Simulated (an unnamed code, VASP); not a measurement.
# Cross-check of Sc5BC3 between VASP and the unnamed code

Wanted: the spread between two codes on one cell, functional and k mesh. The cell is invented: other elements were put on sites of a known structure type. It may not be a known or stable phase.

Method: plane waves, with VASP 6.6.1 beside it; relaxation of cell and atoms at PBEsol, in the unnamed code.

## Step 1: Starting point

The structure is hexagonal, space group P-62m (No. 189). Conventional cell: a = 6.228 Å, b = 6.228 Å, c = 3.830 Å, α = 90.00°, β = 90.00°, γ = 120.00°. Nearest to Sc lie 2 B at 2.42 Å and 4 Sc at 2.43 to 2.55 Å and 6 C at 2.92 to 2.93 Å. Nearest to Sc lie 3 Sc at 2.43 Å and 6 C at 2.69 Å. Nearest to B lie 6 Sc at 2.42 Å. C has 1 B at 2.53 Å and 10 Sc at 2.69 to 2.93 Å nearest. Farther neighbours are not listed.

## Step 2: unnamed code: relaxation of cell and atoms, PBEsol

The unnamed code runs on its default PAW (the set named soft_2) files.

The relaxed volume is the usual yardstick between codes: its relative difference is about their pressure difference at one cell divided by the bulk modulus.

Input file input.yaml:

```yaml
crystal:
  lattice:
    - [6.22821696, 0.0, 0.0]
    - [-3.11410848, 5.3937941, 0.0]
    - [0.0, 0.0, 3.82994257]
  atoms:
    - { symbol: Sc, position: [0.236499, 0.0, 0.0] }
    - { symbol: Sc, position: [0.0, 0.236499, 0.0] }
    - { symbol: Sc, position: [0.66666667, 0.33333333, 0.0] }
    - { symbol: Sc, position: [0.33333333, 0.66666667, 0.0] }
    - { symbol: Sc, position: [0.763501, 0.763501, 0.0] }
    - { symbol: B, position: [0.0, 0.0, 0.5] }
    - { symbol: C, position: [0.59307992, 0.0, 0.5] }
    - { symbol: C, position: [0.40692008, 0.40692008, 0.5] }
    - { symbol: C, position: [0.0, 0.59307992, 0.5] }
hamiltonian:
  xc: pbesol
  pseudopotentials: { kind: paw }
kpoints:
  mp_grid: { grid: [4, 4, 5] }
scf:
  occupations: { method: gaussian, width: 0.1 }
relax:
  f_tol: 0.01
  max_steps: 60
  cell: { stress_tol: 0.05 }
output:
  forces: true
  stress: true
  write_density: true
  write_potential: true
  elf: true
  volumetric_format: npy
```

Command:

```bash
dft run input.yaml --threads 4 --pin off --max-ram 9216MiB --backend cpu --events-out ev --progress --plain --runs-dir out
```

Numbers of over 12 decimals in the logs are rounded to 6 here.

Log:

```text
Engine: dft, x86_64-unknown-linux-gnu
Pseudopotentials: kind: paw
Pseudopotential: Sc, paw, valence charge 11, recommended cutoff 420 eV (normal), Sc.paw
Pseudopotential: B, paw, valence charge 3, recommended cutoff 420 eV (normal), B.paw
Pseudopotential: C, paw, valence charge 4, recommended cutoff 420 eV (normal), C.paw
Functional definition: PBEsol
  exchange = pbesol_x
  correlation = pbesol_c
Crystal: 9 atoms, lattice volume = 128.662 Å³
Basis set: ecut = 420 eV, 2581 PW (Γ), exchange–correlation on 90×90×54 points (8 copies of the dense FFT grid, shifted against one another)
Bands: 44, of which v1, the nominal top of the filled ones, is band 35 counted from 1 (34 counted from 0)
Symmetry: 12 space group operations
Space group: P-62m (ITA 189), of the structure as read, at distance tolerance 5.0e-5 Å
k-points: 12 of 80 (time reversal used)
Non-local potential: Sc, projectors of the file, l = 0: 3, l = 1: 2, l = 2: 3, l = 3: 1
Non-local potential: B, projectors of the file, l = 0: 2, l = 1: 2, l = 2: 1
Non-local potential: C, projectors of the file, l = 0: 2, l = 1: 2, l = 2: 1
PAW form: soft (Blöchl's): semilocal exchange-correlation on the pseudo side does not see the compensation charge
PAW frozen core: Sc, regenerated for the run's functional, and the local potential with it (the file was generated under x = pbe(κ = 0.804, μ = 0.219515), c = pbe(β = 0.066725))
PAW frozen core: B, regenerated for the run's functional, and the local potential with it (the file was generated under x = pbe(κ = 0.804, μ = 0.219515), c = pbe(β = 0.066725))
PAW frozen core: C, regenerated for the run's functional, and the local potential with it (the file was generated under x = pbe(κ = 0.804, μ = 0.219515), c = pbe(β = 0.066725))
PAW one-centre angular grid: Sc, 590 points (default); XC on 64 Gauss nodes
PAW one-centre angular grid: B, 110 points (default); XC on 64 Gauss nodes
PAW one-centre angular grid: C, 110 points (default); XC on 64 Gauss nodes
Initial density: superposition of atomic densities (neutral atoms: chi_scale 0, normalization atom), corrected by the library's trained network
Initial wavefunctions: pseudopotential atomic-orbital guess
Functional: x = pbesol(κ = 0.804, μ = 0.123457), c = pbesol(β = 0.046)
SCF iter   1: F=—  HF=-11437.839672 eV  |F-HF|=—  |Δ(HF+E_count)|=         —  Δρ=1.33e-2  dr2=3.57e-1  ethr=1.77e-3  ⟨swp⟩=4.2  Hψ=2054  notcnv=0
preconditioner: auto → Kerker (q_TF=auto, 2.465 Å⁻¹)  [metal: Δε(μ)=0.005 eV  Ē_g=4.772 eV  σ=0.100 eV  W_gap=0.03  n_scr=32 (ndim 8)  ℏωp=17.9 eV  f_vac=0.000  D(μ)=13.93/eV (n_scr^D=178)]
SCF iter   2: F=—  HF=-11437.797952 eV  |F-HF|=—  |Δ(HF+E_count)|=   4.17e-2  Δρ=5.38e-3  dr2=5.28e-2  ethr=5.10e-4  ⟨swp⟩=1.0  Hψ=624  notcnv=0  defer=1
SCF iter   3: F=—  HF=-11437.791281 eV  |F-HF|=—  |Δ(HF+E_count)|=   6.67e-3  Δρ=1.14e-3  dr2=1.62e-3  ethr=7.54e-5  ⟨swp⟩=2.0  Hψ=619  notcnv=0  defer=1
SCF iter   4: F=—  HF=-11437.790984 eV  |F-HF|=—  |Δ(HF+E_count)|=   2.96e-4  Δρ=2.08e-4  dr2=6.92e-5  ethr=2.32e-6  ⟨swp⟩=2.0  Hψ=688  notcnv=0  defer=1
SCF iter   5: F=—  HF=-11437.790882 eV  |F-HF|=—  |Δ(HF+E_count)|=   1.03e-4  Δρ=7.04e-5  dr2=9.17e-6  ethr=9.89e-8  ⟨swp⟩=2.0  Hψ=690  notcnv=0  defer=8
SCF iter   6: F=—  HF=-11437.790879 eV  |F-HF|=—  |Δ(HF+E_count)|=   2.36e-6  Δρ=1.74e-5  dr2=5.87e-7  ethr=1.31e-8  ⟨swp⟩=2.0  Hψ=655  notcnv=0  defer=8
SCF iter   7: F=-11437.790879 eV  HF=-11437.790879 eV  |F-HF|=6.22e-9  |Δ(HF+E_count)|=   9.62e-8  Δρ=4.48e-6  dr2=2.49e-8  ethr=1.43e-10  ⟨swp⟩=7.3  Hψ=2856  notcnv=0
SCF 1 converged in 7 iterations: F = -11437.790879 eV  dr2 = 2.49e-8
  greatest PAW one-centre occupation: 0.998 electrons in one spin orbital (limit 2), on the Sc atom at site 4 (counted from 0), in its partial waves of l = 0
relax step   1: F+E_penalty+E_count = -11437.79087908 eV  Δ(F+E_penalty+E_count) = +0.000e0 eV  max|allowed force component| = 1.182e0 eV/Å  Δτ_max = 0.0000 Å  P = -8.747 GPa  Ω = 128.662 Å³  (7 SCF iters, dr2 threshold 1.00e-7 eV, accepted)
[... from here on, the SCF cycles and remarks between the steps are left out ...]
relax step   2: F+E_penalty+E_count = -11439.89490821 eV  Δ(F+E_penalty+E_count) = -2.104e0 eV  max|allowed force component| = 1.055e0 eV/Å  Δτ_max = 0.0431 Å  P = -7.669 GPa  Ω = 124.862 Å³  energy of the carried Pulay correction = +3.202e-3 eV  (6 SCF iters, dr2 threshold 9.00e-7 eV, accepted)
relax step   3: F+E_penalty+E_count = -11441.68999447 eV  Δ(F+E_penalty+E_count) = -1.795e0 eV  max|allowed force component| = 7.376e-1 eV/Å  Δτ_max = 0.0379 Å  P = -6.098 GPa  Ω = 120.829 Å³  energy of the carried Pulay correction = +6.708e-3 eV  (6 SCF iters, dr2 threshold 9.00e-7 eV, accepted)
relax step   4: F+E_penalty+E_count = -11443.02021395 eV  Δ(F+E_penalty+E_count) = -1.330e0 eV  max|allowed force component| = 3.567e-1 eV/Å  Δτ_max = 0.0280 Å  P = -3.218 GPa  Ω = 116.336 Å³  energy of the carried Pulay correction = +1.075e-2 eV  (6 SCF iters, dr2 threshold 9.00e-7 eV, accepted)
[...]
relax step  12: F+E_penalty+E_count = -11444.98671260 eV  Δ(F+E_penalty+E_count) = -7.612e-3 eV  max|allowed force component| = 6.249e-2 eV/Å  Δτ_max = 0.0204 Å  P = -1.137 GPa  Ω = 129.594 Å³  energy of the carried Pulay correction = -7.711e-4 eV  (6 SCF iters, dr2 threshold 9.00e-7 eV, accepted)
relax step  13: F+E_penalty+E_count = -11444.99604296 eV  Δ(F+E_penalty+E_count) = -9.330e-3 eV  max|allowed force component| = 4.207e-2 eV/Å  Δτ_max = 0.0161 Å  P = -0.166 GPa  Ω = 128.042 Å³  energy of the carried Pulay correction = +5.161e-4 eV  (6 SCF iters, dr2 threshold 9.00e-7 eV, accepted)
relax step  14: F+E_penalty+E_count = -11444.99449022 eV  Δ(F+E_penalty+E_count) = +1.553e-3 eV  max|allowed force component| = 8.085e-2 eV/Å  Δτ_max = 0.0278 Å  P = +0.641 GPa  Ω = 128.031 Å³  energy of the carried Pulay correction = +5.256e-4 eV  (6 SCF iters, dr2 threshold 3.06e-7 eV, rejected (line search))
relax step  15: F+E_penalty+E_count = -11444.99711184 eV  Δ(F+E_penalty+E_count) = -1.069e-3 eV  max|allowed force component| = 3.414e-3 eV/Å  Δτ_max = 0.0125 Å  P = -0.002 GPa  Ω = 128.251 Å³  energy of the carried Pulay correction = +3.422e-4 eV  (8 SCF iters, accepted)
relax step  16: F+E_penalty+E_count = -11445.08136481 eV  Δ(F+E_penalty+E_count) = -8.425e-2 eV  max|allowed force component| = 4.853e-3 eV/Å  Δτ_max = 0.0000 Å  P = +0.704 GPa  Ω = 128.251 Å³  stress off target by 1.06e0 GPa  SCF on the basis re-selected at this cell (its energy is not comparable with the rows above)  (7 SCF iters)
relax step  17: F+E_penalty+E_count = -11445.08464143 eV  Δ(F+E_penalty+E_count) = -3.277e-3 eV  max|allowed force component| = 1.748e-2 eV/Å  Δτ_max = 0.0268 Å  P = -0.023 GPa  Ω = 130.071 Å³  energy of the carried Pulay correction = -1.605e-3 eV  (6 SCF iters, dr2 threshold 9.00e-7 eV, accepted)
relax step  18: F+E_penalty+E_count = -11445.08503304 eV  Δ(F+E_penalty+E_count) = -3.916e-4 eV  max|allowed force component| = 2.137e-3 eV/Å  Δτ_max = 0.0059 Å  P = +0.002 GPa  Ω = 129.830 Å³  energy of the carried Pulay correction = -1.393e-3 eV  (6 SCF iters, dr2 threshold 1.91e-8 eV, accepted)
relax step  19: F+E_penalty+E_count = -11445.08651805 eV  Δ(F+E_penalty+E_count) = -1.485e-3 eV  max|allowed force component| = 2.195e-3 eV/Å  Δτ_max = 0.0000 Å  P = +0.017 GPa  Ω = 129.830 Å³  stress off target by 2.87e-2 GPa  SCF on the basis re-selected at this cell (its energy is not comparable with the rows above)  (8 SCF iters)
basis re-selected at this cell: Δ(F+E_penalty+E_count) = -1.485e-3 eV, ΔP = +0.015 GPa vs the last step (what re-selecting the basis moved, of the pressure what is left beyond the Pulay correction that the steps carried, after the strain that the cell walked since its last selection, with what the two solves' SCF thresholds leave and, on support functions, any second-order correction that the steps lacked; it is no m [...]
SCF converged after 8 iterations
Free energy (F): -11445.086518 eV
Harris-Foulkes:  -11445.086518 eV  (|F-HF|=1.82e-12)
Internal energy: -11445.061364 eV  (E = F + TS)
E sigma→0 (E₀):  -11445.073941 eV
Entropy (-TS):   -0.025154 eV (-2.795 meV/atom)
Fermi energy:    10.829008 eV
--- Per-component energies (eV) ---
  E_band       = -672.502749
  E_kinetic    = 1613.764315
  E_local      = -4223.690388  (includes V_loc(G=0)·N_el)
  E_nonlocal   = 513.786708
  E_hartree    = 1442.529143
  E_xc         = -693.253133
  E_vxc        = -860.980464  (∫ρ·V_xc dr)
  E_paw        = -5019.739363  (= ΣΔE_a)
  E_vpaw       = -600.441277  (= ΣTr[D̂ρ^β])
  E_aug_tail   = 0.000071  (compensation charges beyond the density's cutoff)
  E_ewald      = -5079.181856
  E_core_change = 0.723138  (= ΣΔE_core)
  E_smearing   = -0.025154  (= −TS)
  E_closure    = -0.000000  (closes the sum)
  Σ components = -11445.086518   (vs F -11445.086518, Δ=0.00e0)
--- Forces (eV/Å), atoms counted from 1 ---
  atom   1  Sc    -0.00219488     0.00000000    -0.00000000
  atom   2  Sc     0.00109744    -0.00190083     0.00000000
  atom   3  Sc     0.00000000     0.00000000    -0.00000000
  atom   4  Sc    -0.00000000    -0.00000000     0.00000000
  atom   5  Sc     0.00109744     0.00190083     0.00000000
  atom   6  B      0.00000000     0.00000000    -0.00000000
  atom   7  C      0.00089502     0.00000000    -0.00000000
  atom   8  C     -0.00044751    -0.00077511     0.00000000
  atom   9  C     -0.00044751     0.00077511    -0.00000000
  max |Σ_I F_I| component: 8.62e-17 eV/Å
--- Stress (GPa, compression-positive) ---
        0.028677       0.000000       0.000000
        0.000000       0.028677      -0.000000
        0.000000      -0.000000      -0.005277
  P = ⅓ Tr σ = 0.0174 GPa (0.174 kbar)
--- Band table (eV; the first three rows and the last of 12) ---
  k-point 0: bands = [... 31 lower, 10.5339, 10.5339, 10.9594, 11.0312, 11.0312, 11.0453, 11.4092, 11.4113, ... 5 higher]
  k-point 1: bands = [... 31 lower, 9.3244, 9.6636, 10.6151, 10.6151, 10.8372, 11.7086, 11.7086, 11.8994, ... 5 higher]
  k-point 2: bands = [... 31 lower, 9.8028, 9.8028, 10.1302, 10.1302, 11.0072, 11.4642, 11.4642, 12.0872, ... 5 higher]
  k-point 11: bands = [... 31 lower, 9.3585, 9.3944, 9.7060, 10.5770, 10.9498, 11.5998, 11.6016, 11.9131, ... 5 higher]
--- Relaxed structure (17 steps of the walk, 16 accepted, 2 SCFs on fresh bases) ---
  F+E_penalty+E_count = -11445.08651805 eV   max|allowed force component| = 2.195e-3 eV/Å   (the final SCF, on the basis selected at the relaxed cell)
  cell:  # Å, volume = 129.8301 Å³
    - [7.169399, 0, 0.0]
    - [-3.584699, 6.208882, 0.0]
    - [0.0, 0.0, 2.916617]
  atoms:
    - { symbol: Sc, position: [0.241071, 0, 0.0] }
    - { symbol: Sc, position: [5.551115123125783e-17, 0.241071, 0.0] }
    - { symbol: Sc, position: [0.666667, 0.333333, 0.0] }
    - { symbol: Sc, position: [0.333333, 0.666667, 0.0] }
    - { symbol: Sc, position: [0.758929, 0.758929, 0.0] }
    - { symbol: B, position: [-1.4574765523992743e-18, 0, 0.5] }
    - { symbol: C, position: [0.495821, 0, 0.5] }
    - { symbol: C, position: [0.504179, 0.504179, 0.5] }
    - { symbol: C, position: [1.3877787807814457e-16, 0.495821, 0.5] }
```

Wall time 31 s (4 threads of Intel Xeon Platinum 8488C (Sapphire Rapids), shared host); peak memory 0.61 GiB; 92 s of CPU time.

[end of part 1 of 2]

[Lines on the potential files, build, host, timing and source positions are cut from VASP's logs without a mark.]

[Logs are printed without paths, hosts, clocks, repeated set-up lines and the standing remarks that a program may print on its own settings, such as how far it seeks lower states.]

[Hosts, paths, dates, database ids (printed as entryN), source tags and the programs' standing remarks are cut or masked in the printed files.]
